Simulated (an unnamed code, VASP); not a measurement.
# SnOF: VASP beside the unnamed code, part 2 of 2

One calculation is typed for both programs; each brings its own data sets. How far apart do they land? The two relaxations start from unlike cells of this crystal (the structure described is the unnamed code's start), so only their ends are compared.

VASP 6.6.1 and the unnamed code.

So far: Starting point; VASP: relaxation of cell and atoms, PBE.

The structure was built from a prototype and need not be the compound's stable phase.

### 3. The unnamed code: relaxation of cell and atoms, PBE

Level of this step: the unnamed code beside VASP: Kohn-Sham DFT, plane waves, PBE (unnamed code).

The unnamed code runs on its default PAW (the set named soft_2) files.

Its own start cell and the same functional, mesh and smearing now go to the unnamed code, which takes its cutoff from its data sets.

input.yaml

```yaml
crystal:
  lattice:
    - [2.76789024, 0.0, 0.0]
    - [0.0, 3.10364024, 0.0]
    - [0.0, 0.0, 6.57578659]
  atoms:
    - { symbol: Sn, position: [0.5, 0.0, 0.878] }
    - { symbol: Sn, position: [0.0, 0.5, 0.122] }
    - { symbol: F, position: [0.0, 0.0, 0.68] }
    - { symbol: F, position: [0.5, 0.5, 0.32] }
    - { symbol: O, position: [0.0, 0.0, 0.065] }
    - { symbol: O, position: [0.5, 0.5, 0.935] }
kpoints:
  mp_grid: { grid: [8, 7, 4] }
scf:
  occupations: { method: fermi_dirac, width: 0.05 }
hamiltonian:
  xc: pbe
  pseudopotentials: { kind: paw }
output:
  forces: true
  stress: true
relax:
  f_tol: 0.02
  max_steps: 50
  cell: {}
```

Command:

```bash
> dft run input.yaml --threads 2 --pin off --max-ram 5120MiB --backend cpu --events-out ev --progress --plain --runs-dir out
```

Numbers of over 12 decimals in the logs are rounded to 6 here.

The log of the run:

```text
Engine: dft, aarch64-unknown-linux-gnu
Pseudopotentials: kind: paw
Pseudopotential: Sn, paw, valence charge 14, recommended cutoff 420 eV (normal), Sn.paw
Pseudopotential: F, paw, valence charge 7, recommended cutoff 420 eV (normal), F.paw
Pseudopotential: O, paw, valence charge 6, recommended cutoff 420 eV (normal), O.paw
Functional definition: PBE
  parameter kappa = 0.804
  parameter beta = 0.066725
  exchange = pbe_x(kappa = kappa, mu = beta*pi^2/3)
  correlation = pbe_c(beta = beta)
Crystal: 6 atoms, lattice volume = 56.490 Å³
Basis set: ecut = 420 eV, 1095 PW (Γ), exchange–correlation on 40×48×90 points (8 copies of the dense FFT grid, shifted against one another)
Bands: 33, of which v1, the nominal top of the filled ones, is band 27 counted from 1 (26 counted from 0)
Symmetry: 8 space group operations
Space group: Pmmn (ITA 59), of the structure as read, at distance tolerance 3.8e-5 Å
k-points: 60 of 224
Non-local potential: Sn, projectors of the file, l = 0: 2, l = 1: 2, l = 2: 2, l = 3: 2
Non-local potential: F, projectors of the file, l = 0: 2, l = 1: 2, l = 2: 1
Non-local potential: O, projectors of the file, l = 0: 2, l = 1: 2, l = 2: 1
PAW form: soft (Blöchl's): semilocal exchange-correlation on the pseudo side does not see the compensation charge
PAW one-centre angular grid: Sn, 590 points (default); XC on 64 Gauss nodes
PAW one-centre angular grid: F, 110 points (default); XC on 64 Gauss nodes
PAW one-centre angular grid: O, 110 points (default); XC on 64 Gauss nodes
Initial density: superposition of atomic densities (neutral atoms: chi_scale 0, normalization atom), corrected by the library's trained network
Initial wavefunctions: pseudopotential atomic-orbital guess
Functional: x = pbe(κ = 0.804, μ = 0.219515), c = pbe(β = 0.066725)
SCF iter   1: F=—  HF=-14765.738365 eV  |F-HF|=—  |Δ(HF+E_count)|=         —  Δρ=4.37e-2  dr2=3.28e0  ethr=1.77e-3  ⟨swp⟩=9.5  Hψ=11608  notcnv=0  defer=9
preconditioner: auto → LDOS  [metal: Δε(μ)=0.009 eV  Ē_g=23.788 eV  σ=0.050 eV  W_gap=0.05  n_scr=16 (ndim 8)  ℏωp=36.3 eV  f_vac=0.167  D(μ)=1.34/eV (n_scr^D=6)  β→1.0]
SCF iter   2: F=—  HF=-14765.298387 eV  |F-HF|=—  |Δ(HF+E_count)|=   4.40e-1  Δρ=4.00e-2  dr2=1.29e0  ethr=1.77e-3  ⟨swp⟩=4.4  Hψ=5202  notcnv=0  defer=40
SCF iter   3: F=—  HF=-14764.967960 eV  |F-HF|=—  |Δ(HF+E_count)|=   3.30e-1  Δρ=8.87e-3  dr2=1.27e-1  ethr=1.77e-3  ⟨swp⟩=3.5  Hψ=4530  notcnv=0  defer=39
SCF iter   4: F=—  HF=-14764.939007 eV  |F-HF|=—  |Δ(HF+E_count)|=   2.90e-2  Δρ=2.67e-3  dr2=7.92e-3  ethr=2.34e-4  ⟨swp⟩=3.6  Hψ=3885  notcnv=0  defer=39
SCF iter   5: F=—  HF=-14764.939118 eV  |F-HF|=—  |Δ(HF+E_count)|=   1.11e-4  Δρ=8.52e-4  dr2=3.31e-4  ethr=1.47e-5  ⟨swp⟩=2.5  Hψ=3945  notcnv=0  defer=37
SCF iter   6: F=—  HF=-14764.939253 eV  |F-HF|=—  |Δ(HF+E_count)|=   1.35e-4  Δρ=2.35e-4  dr2=1.79e-5  ethr=6.13e-7  ⟨swp⟩=2.6  Hψ=3930  notcnv=0  defer=36
SCF iter   7: F=—  HF=-14764.939258 eV  |F-HF|=—  |Δ(HF+E_count)|=   4.99e-6  Δρ=5.80e-5  dr2=1.28e-6  ethr=3.31e-8  ⟨swp⟩=2.7  Hψ=3882  notcnv=0  defer=36
SCF iter   8: F=-14764.939259 eV  HF=-14764.939259 eV  |F-HF|=4.06e-8  |Δ(HF+E_count)|=   1.03e-6  Δρ=1.06e-5  dr2=4.02e-8  ethr=1.85e-10  ⟨swp⟩=5.0  Hψ=11071  notcnv=0
SCF 1 converged in 8 iterations: F = -14764.939259 eV  dr2 = 4.02e-8
  greatest PAW one-centre occupation: 1.001 electrons in one spin orbital (limit 2), on the Sn atom at site 1 (counted from 0), in its partial waves of l = 2
relax step   1: F+E_penalty+E_count = -14764.93925888 eV  Δ(F+E_penalty+E_count) = +0.000e0 eV  max|allowed force component| = 2.550e1 eV/Å  Δτ_max = 0.0000 Å  P = +302.329 GPa  Ω = 56.490 Å³  (8 SCF iters, dr2 threshold 1.00e-7 eV, accepted)
[...]
relax step  25: F+E_penalty+E_count = -14799.29135776 eV  Δ(F+E_penalty+E_count) = +8.792e-4 eV  max|allowed force component| = 1.286e-3 eV/Å  Δτ_max = 0.0041 Å  P = -0.004 GPa  Ω = 94.805 Å³  energy of the carried Pulay correction = -8.952e-3 eV  (6 SCF iters, dr2 threshold 2.11e-8 eV, accepted)
[...]
relax step  26: F+E_penalty+E_count = -14799.30141968 eV  Δ(F+E_penalty+E_count) = -1.006e-2 eV  max|allowed force component| = 1.771e-3 eV/Å  Δτ_max = 0.0000 Å  P = +0.034 GPa  Ω = 94.805 Å³  stress off target by 1.58e-1 GPa  SCF on the basis re-selected at this cell (its energy is not comparable with the rows above)  (7 SCF iters)
[...]
relax step  27: F+E_penalty+E_count = -14799.30213239 eV  Δ(F+E_penalty+E_count) = -7.127e-4 eV  max|allowed force component| = 5.212e-3 eV/Å  Δτ_max = 0.0063 Å  P = -0.002 GPa  Ω = 94.657 Å³  energy of the carried Pulay correction = +5.265e-4 eV  (6 SCF iters, dr2 threshold 6.24e-8 eV, accepted)
[...]
relax step  28: F+E_penalty+E_count = -14799.30163377 eV  Δ(F+E_penalty+E_count) = +4.986e-4 eV  max|allowed force component| = 4.974e-3 eV/Å  Δτ_max = 0.0000 Å  P = -0.003 GPa  Ω = 94.657 Å³  stress off target by 4.64e-2 GPa  SCF on the basis re-selected at this cell (its energy is not comparable with the rows above)  (6 SCF iters)
basis re-selected at this cell: Δ(F+E_penalty+E_count) = +4.986e-4 eV, ΔP = -0.002 GPa vs the last step (what re-selecting the basis moved, of the pressure what is left beyond the Pulay correction that the steps carried, after the strain that the cell walked since its last selection, with what the two solves' SCF thresholds leave and, on support functions, any second-order correction that the steps lacked; it is no m [...]
SCF converged after 6 iterations
Free energy (F): -14799.301634 eV
Harris-Foulkes:  -14799.301634 eV  (|F-HF|=1.82e-12)
Internal energy: -14799.282122 eV  (E = F + TS)
E sigma→0 (E₀):  -14799.291878 eV
Entropy (-TS):   -0.019512 eV (-3.252 meV/atom)
Fermi energy:    7.785612 eV
--- Per-component energies (eV) ---
  E_band       = -322.298906
  E_kinetic    = 1132.318510
  E_local      = -4053.782229  (includes V_loc(G=0)·N_el)
  E_nonlocal   = 179.301771
  E_hartree    = 1960.453800
  E_xc         = -1069.478065
  E_vxc        = -581.390664  (∫ρ·V_xc dr)
  E_paw        = -8993.263621  (= ΣΔE_a)
  E_vpaw       = -919.662742  (= ΣTr[D̂ρ^β])
  E_aug_tail   = 0.008813  (compensation charges beyond the density's cutoff)
  E_ewald      = -3954.841102
  E_smearing   = -0.019512  (= −TS)
  E_closure    = -0.000000  (closes the sum)
  Σ components = -14799.301634   (vs F -14799.301634, Δ=0.00e0)
--- Forces (eV/Å), atoms counted from 1 ---
  atom   1  Sn     0.00000000     0.00000000    -0.00420882
  atom   2  Sn     0.00000000    -0.00000000     0.00420882
  atom   3  F      0.00000000    -0.00000000     0.00142438
  atom   4  F      0.00000000     0.00000000    -0.00142438
  atom   5  O      0.00000000     0.00000000    -0.00497412
  atom   6  O      0.00000000    -0.00000000     0.00497412
  max |Σ_I F_I| component: 8.67e-19 eV/Å
--- Stress (GPa, compression-positive) ---
       -0.018778       0.000000      -0.000000
        0.000000       0.046413       0.000000
       -0.000000       0.000000      -0.037845
  P = ⅓ Tr σ = -0.0034 GPa (-0.034 kbar)
--- Relaxed structure (24 steps of the walk, 24 accepted, 4 SCFs on fresh bases) ---
  F+E_penalty+E_count = -14799.30163377 eV   max|allowed force component| = 4.974e-3 eV/Å   (the final SCF, on the basis selected at the relaxed cell)
  cell:  # Å, volume = 94.6570 Å³
    - [3.675696, 0, 0]
    - [0, 4.112610, 0]
    - [0, 0, 6.261750]
  atoms:
    - { symbol: Sn, position: [0.500000, 0, 0.817294] }
    - { symbol: Sn, position: [0, 0.5, 0.182706] }
    - { symbol: F, position: [0, 0, 0.616373] }
    - { symbol: F, position: [0.500000, 0.5, 0.383627] }
    - { symbol: O, position: [0, 0, 0.054777] }
    - { symbol: O, position: [0.500000, 0.5, 0.945223] }
```

Run time: 1.7 min. Hardware: 2 threads of Arm Neoverse V2, shared host.

In the SCF lines HF is the Harris–Foulkes energy and dr2 the Hartree energy of the density residual, in eV; the loop may stop once dr2 is under the threshold and the program's other checks hold. Hψ counts applications of the Hamiltonian.

### 4. Side by side

Known differences besides the potentials themselves: the cutoff is 420 eV in the unnamed code and 600 eV in VASP; the unnamed code adds a Pulay correction to the stress that steers its cell, VASP none. Total energies have different zeros and are not compared.

Both answers:

```csv
quantity,unnamed code,VASP,difference
volume (Å³),94.66,92.82,+1.98 %
"edge a after relaxation, in the typed setting (Å)",3.676,3.683,-0.21 %
"edge b after relaxation, in the typed setting (Å)",4.113,4.111,+0.03 %
"edge c after relaxation, in the typed setting (Å)",6.262,6.129,+2.17 %
```

### 5. Results

| Quantity | Value |
| --- | --- |
| difference in edge c after relaxation, in the typed setting (relaxation of cell and atoms, PBE) | 2.2 % |

In words: The difference in edge c after relaxation, in the typed setting is 2.2 % (relaxation of cell and atoms, PBE), beyond the 1.2 % picked in this series as the mark of a large difference, as far as the stopping tolerances let one tell. What causes the difference of the relaxation of cell and atoms, PBE pair stays open here. How closely two codes agree says nothing of how well the functional describes the real material.

[Lines on the potential files, build, host, timing and source positions are cut from VASP's logs without a mark.]

[Logs are printed without paths, hosts, clocks, repeated set-up lines and the standing remarks that a program may print on its own settings, such as how far it seeks lower states.]

[Hosts, paths, dates, database ids (printed as entryN), source tags and the programs' standing remarks are cut or masked in the printed files.]

[VASP runs that did not converge can be left out without a line of their own.]
